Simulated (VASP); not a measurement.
# MoWS4 (an interface model) in VASP: single point with PBEsol

Aim: the single point of MoWS4 (an interface model) with PBEsol.

Program: VASP 6.6.1. These are calculated values, not measurements. Logs are shortened: lines on timing, memory, paths and dates and some standing lists are left out, and cuts for length are marked.

### Step 1. The cell of the first run

The cell holds layers of an interface, 12 atoms: a = 3.143 Å, b = 3.143 Å, c = 26.350 Å, α = 90.00°, β = 76.20°, γ = 120.00°.

### Step 2. Single point, PBEsol

The input, INCAR:

```
PREC     = Accurate       # precision mode
ENCUT    = 400            # plane-wave cutoff, eV
EDIFF    = 1E-6           # SCF threshold, eV
ISMEAR   = 0              # smearing method
SIGMA    = 0.02           # smearing width, eV
LREAL    = False          # projectors in reciprocal space
LASPH    = True           # aspherical terms in the spheres
NELM     = 120            # most SCF steps
ALGO     = Normal         # electronic algorithm
ISIF     = 2              # what is computed and relaxed
LWAVE    = False          # write WAVECAR
LCHARG   = True           # write CHGCAR
GGA      = PS             # functional
LELF     = True           # ELF
LVHAR    = True         
NBANDS   = 64             # bands
GGA_COMPAT= False
```

The input, KPOINTS:

```
regular mesh
0
Gamma
  9 9 1
```

The input, POSCAR:

```
MoWS4
1.0
    3.1431208285      0.0000000000      0.0000000000
   -1.5715604142      2.7220224846      0.0000000000
    6.2859561699      3.6291984868     25.3307264322
S Mo W
8 2 2
Direct
    1.2806987283      0.6403493642      0.0197388733
    0.9526474191      0.4763237096      0.1427637014
    1.2859283486      0.6429641743      0.2677890308
    0.9578770394      0.4789385197      0.3908138589
    1.2883440990      0.6441720495      0.5168830144
    0.9581415338      0.4790707669      0.6407145197
    1.2831144786      0.6415572393      0.7688328569
    0.9529119135      0.4764559568      0.8926643622
    0.4499783078      0.2249891539      0.0812618250
    0.4552079281      0.2276039641      0.3293119825
    0.4565585380      0.2282792690      0.5788058341
    0.4513289177      0.2256644589      0.8307556766
```

Potentials or basis: VASP PAW PBE potentials, release 64 (S, Mo_sv, W_sv).

On the command line:

```
$ cat potpaw_PBE.64/S/POTCAR potpaw_PBE.64/Mo_sv/POTCAR potpaw_PBE.64/W_sv/POTCAR > POTCAR
$ mpirun -np 1 vasp_std > vasp.out
```

OUTCAR:

```text
PREC = Accurate
   ENCUT = 400
   EDIFF = 1E-6
   ISMEAR = 0
   LREAL = False
   LASPH = True
   NELM = 120
   ISIF = 2
   GGA = PS

 ion  position               nearest neighbor table
   1  0.281  0.640  0.020-   9 2.39   9 2.39   9 2.39
   2  0.953  0.476  0.143-   9 2.39   9 2.39   9 2.39
   3  0.286  0.643  0.268-  10 2.39  10 2.39  10 2.39
   4  0.958  0.479  0.391-  10 2.39  10 2.39  10 2.39
   5  0.288  0.644  0.517-  11 2.40  11 2.40  11 2.40
   6  0.958  0.479  0.641-  11 2.40  11 2.40  11 2.40
   7  0.283  0.642  0.769-  12 2.40  12 2.40  12 2.40
   8  0.953  0.476  0.893-  12 2.40  12 2.40  12 2.40
   9  0.450  0.225  0.081-   2 2.39   2 2.39   2 2.39   1 2.39   1 2.39   1 2.39
  10  0.455  0.228  0.329-   4 2.39   4 2.39   4 2.39   3 2.39   3 2.39   3 2.39
  11  0.457  0.228  0.579-   6 2.40   6 2.40   6 2.40   5 2.40   5 2.40   5 2.40
  12  0.451  0.226  0.831-   8 2.40   8 2.40   8 2.40   7 2.40   7 2.40   7 2.40

  LATTYP: Found a trigonal (rhomboedric) cell.
 ALAT       =    25.3956565070
 COS(alpha) =     0.9923409682

  Lattice vectors:

 A1 = (  -0.0002854872,  -1.8148464824,  25.3307264322)
 A2 = (   1.5712749271,   0.9071760022,  25.3307264322)
 A3 = (  -1.5718459014,   0.9071760022,  25.3307264322)

Analysis of symmetry for initial positions (statically):
=====================================================================
 Subroutine PRICEL returns:
 Original cell was already a primitive cell.

 Routine SETGRP: Setting up the symmetry group for a
 trigonal (rhombohedral) supercell.

 Subroutine GETGRP returns: Found  2 space group operations
 (whereof  2 operations were pure point group operations)
 out of a pool of 12 trial point group operations.

The static configuration has the point symmetry C_1h.

Analysis of symmetry for dynamics (positions and initial velocities):
=====================================================================
 Subroutine PRICEL returns:
 Original cell was already a primitive cell.

 Routine SETGRP: Setting up the symmetry group for a
 trigonal (rhombohedral) supercell.

 Subroutine GETGRP returns: Found  2 space group operations
 (whereof  2 operations were pure point group operations)
 out of a pool of 12 trial point group operations.

The dynamic configuration has the point symmetry C_1h.

 Subroutine INISYM returns: Found  2 space group operations
 (whereof  2 operations are pure point group operations),
 and found     1 'primitive' translations

----------------------------------------------------------------------------------------

                                     Primitive cell

  volume of cell :     216.7207

  direct lattice vectors                    reciprocal lattice vectors
     3.143120828  0.000000000  0.000000000     0.318155125  0.183686947 -0.105269210
    -1.571560414  2.722022485  0.000000000     0.000000000  0.367373894 -0.052634605
     6.285956170  3.629198487 25.330726432     0.000000000  0.000000000  0.039477747

  length of vectors
     3.143120828  3.143120828 26.350142850     0.382158586  0.371125288  0.039477747

  position of ions in fractional coordinates (direct lattice)
     0.280698728  0.640349364  0.019738873
     0.952647419  0.476323710  0.142763701
     0.285928349  0.642964174  0.267789031
     0.957877039  0.478938520  0.390813859
     0.288344099  0.644172049  0.516883014
     0.958141534  0.479070767  0.640714520
     0.283114479  0.641557239  0.768832857
     0.952911914  0.476455957  0.892664362
     0.449978308  0.224989154  0.081261825
     0.455207928  0.227603964  0.329311983
     0.456558538  0.228279269  0.578805834
     0.451328918  0.225664459  0.830755677

  ion indices of the primitive-cell ions
   primitive index   ion index
                 1           1
                 2           2
                 3           3
                 4           4
                 5           5
                 6           6
                 7           7
                 8           8
                 9           9
                10          10
                11          11
                12          12

----------------------------------------------------------------------------------------

 KPOINTS: regular mesh

Automatic generation of k-mesh.
 Grid dimensions read from file:
 generate k-points for:    9    9    1

 Generating k-lattice:

  Cartesian coordinates                     Fractional coordinates (reciprocal lattice)
     0.035350569  0.020409661 -0.011696579     0.111111111  0.000000000  0.000000000
     0.000000000  0.040819322 -0.005848289     0.000000000  0.111111111  0.000000000
     0.000000000  0.000000000  0.039477747     0.000000000  0.000000000  1.000000000

  Length of vectors
     0.042462065  0.041236143  0.039477747

  Shift w.r.t. Gamma in fractional coordinates (k-lattice)
     0.000000000  0.000000000  0.000000000

 -----------------------------------------------------------------------------
|                                                                             |
|           W    W    AA    RRRRR   N    N  II  N    N   GGGG   !!!           |
|           W    W   A  A   R    R  NN   N  II  NN   N  G    G  !!!           |
|           W    W  A    A  R    R  N N  N  II  N N  N  G       !!!           |
|           W WW W  AAAAAA  RRRRR   N  N N  II  N  N N  G  GGG   !            |
|           WW  WW  A    A  R   R   N   NN  II  N   NN  G    G                |
|           W    W  A    A  R    R  N    N  II  N    N   GGGG   !!!           |
|                                                                             |
|     Your reciprocal lattice and k-lattice belong to different lattice       |
|     classes:                                                                |
|                                                                             |
|        The reciprocal lattice is rhombohedral (trigonal),                   |
|        whereas your k-lattice is base-centered monoclinic.                  |
|                                                                             |
|     Results are often still useful ...                                      |
|                                                                             |
 -----------------------------------------------------------------------------

 WARNING: IBZKPT: internal override: KBLOWUP is changed to .FALSE.
      ... skipping the blow-up phase ...

 Subroutine IBZKPT returns following result:
 ===========================================

 Found     25 irreducible k-points:

 Following reciprocal coordinates:
            Coordinates               Weight
  0.000000  0.000000  0.000000      1.000000
  0.111111 -0.000000  0.000000      2.000000
  0.222222 -0.000000 -0.000000      2.000000
  0.333333  0.000000  0.000000      2.000000
  0.444444 -0.000000 -0.000000      2.000000
  0.000000  0.111111 -0.000000      4.000000
[... 16 lines left out ...]
  0.222222  0.444444  0.000000      4.000000
 -0.333333  0.444444 -0.000000      4.000000
   k-points           NKPTS =     25   k-points in BZ     NKDIM =     25   number of bands    NBANDS=     64
   number of dos      NEDOS =    301   number of ions     NIONS =     12
   total plane-waves  NPLWV = 103680
   dimension x,y,z NGX =    24 NGY =   24 NGZ =  180
   dimension x,y,z NGXF=    48 NGYF=   48 NGZF=  360
   ions per type =               8   2   2
   NGX,Y,Z   is equivalent  to a cutoff of  12.69, 12.69, 11.36 a.u.
   NGXF,Y,Z  is equivalent  to a cutoff of  25.39, 25.39, 22.71 a.u.
 SYSTEM =  unknown system
   PREC   = accura    normal or accurate (medium, high low for compatibility)
   ISTART =      0    job   : 0-new  1-cont  2-samecut
   ICHARG =      2    charge: 1-file 2-atom 10-const
   ISPIN  =      1    spin polarized calculation?
   LNONCOLLINEAR =      F non collinear calculations
   LSORBIT =      F    spin-orbit coupling
   LASPH  =      T    aspherical Exc in radial PAW
   ENCUT  =  400.0 eV  29.40 Ry    5.42 a.u.   5.13  5.13 42.97*2*pi/ulx,y,z
   NELM   =    120;   NELMIN=  2; NELMDL= -5     # of ELM steps
   EDIFF  = 0.1E-05   stopping-criterion for ELM
   LREAL  =      F    real-space projection
   EDIFFG = 0.1E-04   stopping-criterion for IOM
   NSW    =      0    number of steps for IOM
   IBRION =     -1    ionic relax: 0-MD 1-quasi-New 2-CG
   NFREE  =      0    steps in history (QN), initial steepest desc. (CG)
   ISIF   =      2    stress and relaxation
   ISYM   =      2    0-nonsym 1-usesym 2-fastsym
   POTIM  = 0.5000    time-step for ionic-motion
   TEBEG  =    0.0;   TEEND  =   0.0 temperature during run
   PSTRESS=    0.0 pullay stress
   NELECT =     104.0000    total number of electrons
   NUPDOWN=      -1.0000    fix difference up-down
   EMIN   =  10.00;   EMAX   =-10.00  energy-range for DOS
   EFERMI =   0.00;   METHOD = LEGACY
   ISMEAR =     0;   SIGMA  =   0.02  broadening in eV -4-tet -1-fermi 0-gaus
   EFERMI_NEDOS =   21; number of points for ismear=-14 and -15
   IALGO  =     38    algorithm
   IMIX   =      4    mixing-type and parameters
     AMIX     =   0.40;   BMIX     =  1.00
     AMIX_MAG =   1.60;   BMIX_MAG =  1.00
  volume/ion in A,a.u.               =      18.06       121.88
  Fermi-wavevector in a.u.,A,eV,Ry     =   1.281698  2.422059 22.350977  1.642750
  Thomas-Fermi vector in A             =   2.414053
   LORBIT       =      0    0 simple, 1 ext, 2 COOP (PROOUT), +10 PAW based schemes
   GGA     = PS    functional components
   LHFCALC =     F    Hartree Fock is set to
   AEXX    =    0.0000 exact exchange contribution
   IVDW    =     0    specifies the selected vdW correction
   LEPSILON=     F    determine dielectric tensor
   LRPA    =     F    only Hartree local field effects (RPA)
 non-spin polarized calculation
 Gauss-broadening in eV      SIGMA  =   0.02
  energy-cutoff  :      400.00
  volume of cell :      216.72
 maximum number of plane-waves:      3958
 NGX is ok and might be reduce to    24
   NGX = 11   NGY = 11   NGZ = 85

 number of electron     103.9999995 magnetization

 Free energy of the ion-electron system (eV)
  ---------------------------------------------------
  ext. energy  EPLUGINS =         0.00000000
  ---------------------------------------------------
  free energy    TOTEN  =       -97.44199894 eV

  energy without entropy =      -97.44199894  energy(sigma->0) =      -97.44199894

 E-fermi :   7.3471     XC(G=0): -10.9174

 val. band max:        7.1015371955   @ k =   0.0000   0.0000   0.0000
 cond. band min:       8.2301937829   @ k =  -0.2222   0.3333  -0.0000
 fundamental gap:      1.1286565874
 Fermi energy:         7.3470962094

 k-point     1 :       0.0000    0.0000    0.0000
  band No.  band energies     occupation
      1     -67.2580      2.00000
      2     -67.2515      2.00000
      3     -54.2612      2.00000
      4     -54.2555      2.00000
      5     -31.5392      2.00000
      6     -31.5328      2.00000
[... 56 lines left out ...]
     63       9.6656      0.00000
     64       9.6726      0.00000

 k-point     2 :       0.1111   -0.0000    0.0000
  band No.  band energies     occupation
      1     -67.2556      2.00000
      2     -67.2491      2.00000
      3     -54.2559      2.00000
      4     -54.2502      2.00000
      5     -31.5309      2.00000
      6     -31.5244      2.00000
[... 1530 lines left out ...]
     63      10.3970      0.00000
     64      10.5704      0.00000

 [... further k-points ...]

------------------------ aborting loop because EDIFF is reached ----------------------------------------

  FORCE on cell =-STRESS in cart. coord.  units (eV):
  Direction    XX          YY          ZZ          XY          YZ          ZX
  --------------------------------------------------------------------------------------
  -------------------------------------------------------------------------------------
  Total        0.1537679      0.1535862     -0.1095134      0.0001574     -0.0002706     -0.0004687
  in kB        1.1367783      1.1354349     -0.8096132      0.0011635     -0.0020005     -0.0034653
  external PRESSURE =       0.4875333 kB  Pullay stress =       0.0000000 kB

 VOLUME and BASIS-vectors are now :
 -----------------------------------------------------------------------------
  energy-cutoff  :      400.00
  volume of cell :      216.72
      direct lattice vectors                 reciprocal lattice vectors
     3.143120828  0.000000000  0.000000000     0.318155125  0.183686947 -0.105269210
    -1.571560414  2.722022485  0.000000000     0.000000000  0.367373894 -0.052634605
     6.285956170  3.629198487 25.330726432     0.000000000  0.000000000  0.039477747

 POSITION                                       TOTAL-FORCE (eV/Angst)
 -----------------------------------------------------------------------------------
     -0.00000      1.81468      0.50000        -0.000090     -0.000052     -0.002628
      3.14312      1.81468      3.61631         0.000007      0.000004      0.002404
      1.57156      2.72202      6.78329        -0.000028     -0.000016     -0.002411
      4.71468      2.72202      9.89960        -0.000035     -0.000020      0.001330
      3.14305      3.62932     13.09302        -0.000013     -0.000008     -0.021918
      6.28617      3.62932     16.22976        -0.000004     -0.000002      0.022553
      4.71447      4.53658     19.47509        -0.000004     -0.000003     -0.022180
      7.85759      4.53658     22.61184         0.000034      0.000019      0.023007
      1.57156      0.90734      2.05842         0.000156      0.000090     -0.001049
      3.14312      1.81468      8.34171         0.000042      0.000024      0.000467
      4.71461      2.72198     14.66157        -0.000014     -0.000008      0.000581
      6.28603      3.62924     21.04364        -0.000049     -0.000028     -0.000154
 -----------------------------------------------------------------------------------
    total drift:                               -0.000110     -0.000064      0.000215

  FREE ENERGIE OF THE ION-ELECTRON SYSTEM (eV)
  ---------------------------------------------------
  free  energy   TOTEN  =       -97.4419989353 eV

  energy  without entropy=      -97.4419989353  energy(sigma->0) =      -97.44199894
```

It took 9.7 min on 1 thread of Intel Xeon 8259CL, shared host; peak memory 0.43 GiB.

Results:

| Property | Result |
| --- | --- |
| Free energy | -97.4420 eV |
| Pressure | 0.0 GPa |
| Largest force | 0.023 eV/Å |
| Band gap on the k mesh | 1.13 eV, indirect (least direct gap 1.58 eV) |

Forces in eV/Å, atoms in the order of the input:
```
S    0.000  0.000 -0.003
S    0.000  0.000  0.002
S    0.000  0.000 -0.002
S    0.000  0.000  0.001
S    0.000  0.000 -0.022
S    0.000  0.000  0.023
S    0.000  0.000 -0.022
S    0.000  0.000  0.023
Mo   0.000  0.000 -0.001
Mo   0.000  0.000  0.000
W    0.000  0.000  0.001
W    0.000  0.000  0.000
```

Stress tensor (GPa, compression positive):
```
 0.11  0.00  0.00
 0.00  0.11  0.00
 0.00  0.00 -0.08
```

Caveat: the PAW data sets were made with another functional, which shifts forces and pressure a little; spin-orbit coupling is left out, which moves the levels of the heavy elements.
